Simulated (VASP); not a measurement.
# Sb2Au (Fm-3m) in VASP: notebook

Runs on Sb2Au. Level: r2SCAN. Tasks: single point.

Program: VASP 6.6.1. These are calculated values, not measurements. Logs are shortened: lines on timing, memory, paths and dates and some standing lists are left out, and cuts for length are marked.

## Step 1: The cell of the first run

Symmetry: Fm-3m, No. 225, cubic system. The conventional cell has a = 6.745 Å, b = 6.745 Å, c = 6.745 Å, α = 90.00°, β = 90.00°, γ = 90.00°. Sb (site symmetry -43m) has 4 Au at 2.92 Å and 6 Sb at 3.37 Å within 3.8 Å. Au (site symmetry m-3m) has 8 Sb at 2.92 Å within 3.8 Å.

## Step 2: Single point, r2SCAN

Contents of POSCAR:

```
Sb2Au
1.0
    0.0000000000      3.3726061100      3.3726061100
    3.3726061100      0.0000000000      3.3726061100
    3.3726061100      3.3726061100      0.0000000000
Sb Au
2 1
Direct
    0.2500000000      0.2500000000      0.2500000000
    0.7500000000      0.7500000000      0.7500000000
    0.0000000000      0.0000000000      0.0000000000
```

Contents of INCAR.step1:

```
ALGO = Normal
EDIFF = 1E-4
ENCUT = 520
GGA = PE
ISMEAR = -1
LASPH = T
LCHARG = F
LREAL = F
LWAVE = T
NBANDS = 18
NELM = 60
PREC = Accurate
SIGMA = 0.1
```

Contents of INCAR.step2:

```
ALGO = Normal
EDIFF = 1E-6
ENCUT = 520
ISIF = 2
ISMEAR = -1
ISTART = 1
LASPH = T
LCHARG = F
LMIXTAU = T
LREAL = F
LWAVE = F
METAGGA = R2SCAN
NBANDS = 18
NELM = 60
PREC = Accurate
SIGMA = 0.1
```

Contents of KPOINTS:

```
k-points
0
Gamma
  9 9 9
```

Potentials or basis: VASP PAW PBE potentials, release 64 (Sb, Au).

Launch:

```sh
> cat potpaw_PBE.64/Sb/POTCAR potpaw_PBE.64/Au/POTCAR > POTCAR
> cp INCAR.step1 INCAR
> mpirun -np 1 vasp_std > vasp.out
> cp INCAR.step2 INCAR
> mpirun -np 1 vasp_std > vasp.out
```

OUTCAR:

```text
EDIFF = 1E-6
   ENCUT = 520
   ISIF = 2
   ISMEAR = -1
   ISTART = 1
   LASPH = T
   LREAL = F
   METAGGA = R2SCAN
   NELM = 60
   PREC = Accurate

 ion  position               nearest neighbor table
   1  0.250  0.250  0.250-   3 2.92   3 2.92   3 2.92   3 2.92   2 3.37   2 3.37   2 3.37   2 3.37
                             2 3.37   2 3.37
   2  0.750  0.750  0.750-   3 2.92   3 2.92   3 2.92   3 2.92   1 3.37   1 3.37   1 3.37   1 3.37
                             1 3.37   1 3.37
   3  0.000  0.000  0.000-   1 2.92   2 2.92   2 2.92   2 2.92   2 2.92   1 2.92   1 2.92   1 2.92

  LATTYP: Found a face centered cubic cell.
 ALAT       =     6.7452122200

  Lattice vectors:

 A1 = (   0.0000000000,   3.3726061100,   3.3726061100)
 A2 = (   3.3726061100,   0.0000000000,   3.3726061100)
 A3 = (   3.3726061100,   3.3726061100,   0.0000000000)

Analysis of symmetry for initial positions (statically):
=====================================================================
 Subroutine PRICEL returns:
 Original cell was already a primitive cell.

 Routine SETGRP: Setting up the symmetry group for a
 face centered cubic supercell.

 Subroutine GETGRP returns: Found 48 space group operations
 (whereof 48 operations were pure point group operations)
 out of a pool of 48 trial point group operations.

The static configuration has the point symmetry O_h .

Analysis of symmetry for dynamics (positions and initial velocities):
=====================================================================
 Subroutine PRICEL returns:
 Original cell was already a primitive cell.

 Routine SETGRP: Setting up the symmetry group for a
 face centered cubic supercell.

 Subroutine GETGRP returns: Found 48 space group operations
 (whereof 48 operations were pure point group operations)
 out of a pool of 48 trial point group operations.

The dynamic configuration has the point symmetry O_h .

 Subroutine INISYM returns: Found 48 space group operations
 (whereof 48 operations are pure point group operations),
 and found     1 'primitive' translations

----------------------------------------------------------------------------------------

                                     Primitive cell

  volume of cell :      76.7232

  direct lattice vectors                    reciprocal lattice vectors
     0.000000000  3.372606110  3.372606110    -0.148253304  0.148253304  0.148253304
     3.372606110  0.000000000  3.372606110     0.148253304 -0.148253304  0.148253304
     3.372606110  3.372606110  0.000000000     0.148253304  0.148253304 -0.148253304

  length of vectors
     4.769585301  4.769585301  4.769585301     0.256782255  0.256782255  0.256782255

  position of ions in fractional coordinates (direct lattice)
     0.250000000  0.250000000  0.250000000
     0.750000000  0.750000000  0.750000000
     0.000000000  0.000000000  0.000000000

  ion indices of the primitive-cell ions
   primitive index   ion index
                 1           1
                 2           2
                 3           3

----------------------------------------------------------------------------------------

 KPOINTS: k-points

Automatic generation of k-mesh.
 Grid dimensions read from file:
 generate k-points for:    9    9    9

 Generating k-lattice:

  Cartesian coordinates                     Fractional coordinates (reciprocal lattice)
    -0.016472589  0.016472589  0.016472589     0.111111111  0.000000000  0.000000000
     0.016472589 -0.016472589  0.016472589     0.000000000  0.111111111  0.000000000
     0.016472589  0.016472589 -0.016472589     0.000000000  0.000000000  0.111111111

  Length of vectors
     0.028531362  0.028531362  0.028531362

  Shift w.r.t. Gamma in fractional coordinates (k-lattice)
     0.000000000  0.000000000  0.000000000

 Subroutine IBZKPT returns following result:
 ===========================================

 Found     35 irreducible k-points:

 Following reciprocal coordinates:
            Coordinates               Weight
  0.000000  0.000000  0.000000      1.000000
  0.111111  0.000000  0.000000      8.000000
  0.222222  0.000000  0.000000      8.000000
  0.333333  0.000000  0.000000      8.000000
  0.444444  0.000000  0.000000      8.000000
  0.111111  0.111111  0.000000      6.000000
[... 16 lines left out ...]
 -0.333333  0.333333  0.000000     12.000000
  0.444444  0.444444  0.000000      6.000000
 [... further k-points ...]
   k-points           NKPTS =     35   k-points in BZ     NKDIM =     35   number of bands    NBANDS=     18
   number of dos      NEDOS =    301   number of ions     NIONS =      3
   total plane-waves  NPLWV =  46656
   dimension x,y,z NGX =    36 NGY =   36 NGZ =   36
   dimension x,y,z NGXF=    72 NGYF=   72 NGZF=   72
   ions per type =               2   1
   NGX,Y,Z   is equivalent  to a cutoff of  12.55, 12.55, 12.55 a.u.
   NGXF,Y,Z  is equivalent  to a cutoff of  25.10, 25.10, 25.10 a.u.
 SYSTEM =  unknown system
   PREC   = accura    normal or accurate (medium, high low for compatibility)
   ISTART =      1    job   : 0-new  1-cont  2-samecut
   ICHARG =      0    charge: 1-file 2-atom 10-const
   ISPIN  =      1    spin polarized calculation?
   LNONCOLLINEAR =      F non collinear calculations
   LSORBIT =      F    spin-orbit coupling
   LASPH  =      T    aspherical Exc in radial PAW
   ENCUT  =  520.0 eV  38.22 Ry    6.18 a.u.   8.87  8.87  8.87*2*pi/ulx,y,z
   NELM   =     60;   NELMIN=  2; NELMDL=  0     # of ELM steps
   EDIFF  = 0.1E-05   stopping-criterion for ELM
   LREAL  =      F    real-space projection
   EDIFFG = 0.1E-04   stopping-criterion for IOM
   NSW    =      0    number of steps for IOM
   IBRION =     -1    ionic relax: 0-MD 1-quasi-New 2-CG
   NFREE  =      0    steps in history (QN), initial steepest desc. (CG)
   ISIF   =      2    stress and relaxation
   ISYM   =      2    0-nonsym 1-usesym 2-fastsym
   POTIM  = 0.5000    time-step for ionic-motion
   TEBEG  =    0.0;   TEEND  =   0.0 temperature during run
   PSTRESS=    0.0 pullay stress
   NELECT =      21.0000    total number of electrons
   NUPDOWN=      -1.0000    fix difference up-down
   EMIN   =  10.00;   EMAX   =-10.00  energy-range for DOS
   EFERMI =   0.00;   METHOD = LEGACY
   ISMEAR =    -1;   SIGMA  =   0.10  broadening in eV -4-tet -1-fermi 0-gaus
   EFERMI_NEDOS =   21; number of points for ismear=-14 and -15
   IALGO  =     38    algorithm
   IMIX   =      4    mixing-type and parameters
     AMIX     =   0.40;   BMIX     =  1.00
     AMIX_MAG =   1.60;   BMIX_MAG =  1.00
  volume/ion in A,a.u.               =      25.57       172.58
  Fermi-wavevector in a.u.,A,eV,Ry     =   1.062932  2.008651 15.372206  1.129825
  Thomas-Fermi vector in A             =   2.198400
   LORBIT       =      0    0 simple, 1 ext, 2 COOP (PROOUT), +10 PAW based schemes
   METAGGA = R2SCAN    functional components
   LHFCALC =     F    Hartree Fock is set to
   AEXX    =    0.0000 exact exchange contribution
   IVDW    =     0    specifies the selected vdW correction
   LEPSILON=     F    determine dielectric tensor
   LRPA    =     F    only Hartree local field effects (RPA)
 non-spin polarized calculation
  energy-cutoff  :      520.00
  volume of cell :       76.72
 maximum number of plane-waves:      2085
   NGX = 17   NGY = 17   NGZ = 17

 number of electron      21.0000001 magnetization

 Free energy of the ion-electron system (eV)
  ---------------------------------------------------
  ext. energy  EPLUGINS =         0.00000000
  ---------------------------------------------------
  free energy    TOTEN  =      -101.53380145 eV

  energy without entropy =     -101.49313492  energy(sigma->0) =     -101.51346818

 E-fermi :   8.1440     XC(G=0): -10.9043

 val. band max:        8.1193483374   @ k =   0.1111   0.1111   0.0000
 cond. band min:       8.1752719922   @ k =   0.3333   0.1111   0.0000
 fundamental gap:      0.0559236549
 Fermi energy:         8.1439600658

 k-point     1 :       0.0000    0.0000    0.0000
  band No.  band energies     occupation
      1      -5.0695      2.00000
      2       1.1833      2.00000
      3       1.4698      2.00000
      4       1.4698      2.00000
      5       1.4698      2.00000
      6       2.7679      2.00000
[... 10 lines left out ...]
     17      11.0759      0.00000
     18      14.5260      0.00000

 k-point     2 :       0.1111    0.0000    0.0000
  band No.  band energies     occupation
      1      -4.9451      2.00000
      2       0.3284      2.00000
      3       1.5184      2.00000
      4       1.5184      2.00000
      5       2.3502      2.00000
      6       2.7520      2.00000
[... 10 lines left out ...]
     17      12.0011      0.00000
     18      15.1075      0.00000

 k-point     3 :       0.2222    0.0000    0.0000
  band No.  band energies     occupation
      1      -4.5803      2.00000
      2      -0.5812      2.00000
      3       1.6419      2.00000
      4       1.6419      2.00000
      5       2.7266      2.00000
      6       2.7266      2.00000
[... 10 lines left out ...]
     17      14.3549      0.00000
     18      16.3682      0.00000

 k-point     4 :       0.3333    0.0000    0.0000
  band No.  band energies     occupation
      1      -4.0063      2.00000
      2      -1.4388      2.00000
      3       1.7751      2.00000
      4       1.7751      2.00000
      5       2.7408      2.00000
      6       2.7408      2.00000
[... 375 lines left out ...]
      4       2.1775      2.00000
      5       2.2845      2.00000
      6       2.6390      2.00000
[... 10 lines left out ...]
     17      16.9705      0.00000
     18      17.0217      0.00000

 k-point    23 :      -0.3333    0.3333    0.0000
  band No.  band energies     occupation
      1      -2.5786      2.00000
      2      -2.2934      2.00000
      3       1.2395      2.00000
      4       1.9633      2.00000
      5       2.2614      2.00000
      6       2.5672      2.00000
[... 10 lines left out ...]
     17      16.2293      0.00000
     18      18.0583      0.00000

 k-point    24 :       0.4444    0.4444    0.0000
  band No.  band energies     occupation
      1      -2.9128      2.00000
      2      -1.6151      2.00000
      3       0.6565      2.00000
      4       2.3717      2.00000
      5       2.3717      2.00000
      6       2.8815      2.00000
[... 10 lines left out ...]
     17      16.6011      0.00000
     18      16.6011      0.00000

 [... further k-points ...]

------------------------ aborting loop because EDIFF is reached ----------------------------------------

  FORCE on cell =-STRESS in cart. coord.  units (eV):
  Direction    XX          YY          ZZ          XY          YZ          ZX
  --------------------------------------------------------------------------------------
  -------------------------------------------------------------------------------------
  Total        1.6351803      1.6351803      1.6351803      0.0000000      0.0000000     -0.0000000
  in kB       34.1467502     34.1467502     34.1467502      0.0000000      0.0000000     -0.0000000
  external PRESSURE =      34.1467502 kB  Pullay stress =       0.0000000 kB

 VOLUME and BASIS-vectors are now :
 -----------------------------------------------------------------------------
  energy-cutoff  :      520.00
  volume of cell :       76.72
      direct lattice vectors                 reciprocal lattice vectors
     0.000000000  3.372606110  3.372606110    -0.148253304  0.148253304  0.148253304
     3.372606110  0.000000000  3.372606110     0.148253304 -0.148253304  0.148253304
     3.372606110  3.372606110  0.000000000     0.148253304  0.148253304 -0.148253304

 POSITION                                       TOTAL-FORCE (eV/Angst)
 -----------------------------------------------------------------------------------
      1.68630      1.68630      1.68630        -0.000000     -0.000000      0.000000
      5.05891      5.05891      5.05891         0.000000      0.000000     -0.000000
      0.00000      0.00000      0.00000        -0.000000     -0.000000     -0.000000
 -----------------------------------------------------------------------------------
    total drift:                               -0.000000      0.000000      0.000000

  FREE ENERGIE OF THE ION-ELECTRON SYSTEM (eV)
  ---------------------------------------------------
  free  energy   TOTEN  =      -101.5338014508 eV

  energy  without entropy=     -101.4931349156  energy(sigma->0) =     -101.51346818
```

It took 1.8 min on 1 thread of Intel Xeon 6975P-C (Granite Rapids), shared host; peak memory 0.23 GiB.

What came out:

```
Free energy            : -101.5338 eV
Pressure               : 3.4 GPa
Band gap on the k mesh : zero (an odd number of electrons rules out a gap without spin polarisation)
```

Levels at points of the mesh, in eV from the Fermi level:
```csv
k point,band 7,band 8,band 9,band 10,band 11,band 12,band 13,band 14
"(0.00, 0.00, 0.00)",-5.38,-0.30,-0.30,-0.30,0.62,0.62,0.62,1.68
```

Caveat: the cell stands under pressure; the PAW data sets were made with another functional, which shifts forces and pressure a little; spin-orbit coupling is left out, which moves the levels of the heavy elements.

[end of part 1 of 2]

The gap in the log of VASP goes by the Fermi energy; the results here count the filled bands.